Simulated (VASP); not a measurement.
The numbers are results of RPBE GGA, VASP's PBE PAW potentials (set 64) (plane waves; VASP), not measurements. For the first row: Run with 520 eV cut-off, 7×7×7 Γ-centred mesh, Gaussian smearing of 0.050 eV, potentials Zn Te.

```tsv
system	energy (eV/atom)
ZnTe (zinc blende)	-2.2783
Zn (hcp)	-0.7471
Te (trig, chains drifted apart)	-2.8280
```

The references are the elements' solids, relaxed at the same level; no temperature or zero-point terms are added. RPBE has no dispersion term, and in this relaxation the chains of Te drifted far apart (a = 6.55 Å, 71.4 Å³/atom), so the Te reference is nearly a set of separate chains, not the real, much denser crystal.  Spin-orbit coupling is left out, which can shift such energies somewhat, as Te is fairly heavy.

Q: What is the formation energy per atom of ZnTe?

A: The references average (1×(-0.7471) + 1×(-2.8280))/2 = -1.7875 eV, so the formation energy is -2.2783 − (-1.7875) = -0.491 eV/atom, counted from Te with its chains apart. Measured: -0.610 eV/atom at 298 K (as given by Yubo Zhang et al., npj Computational Materials (2018), doi:10.1038/s41524-018-0065-z).
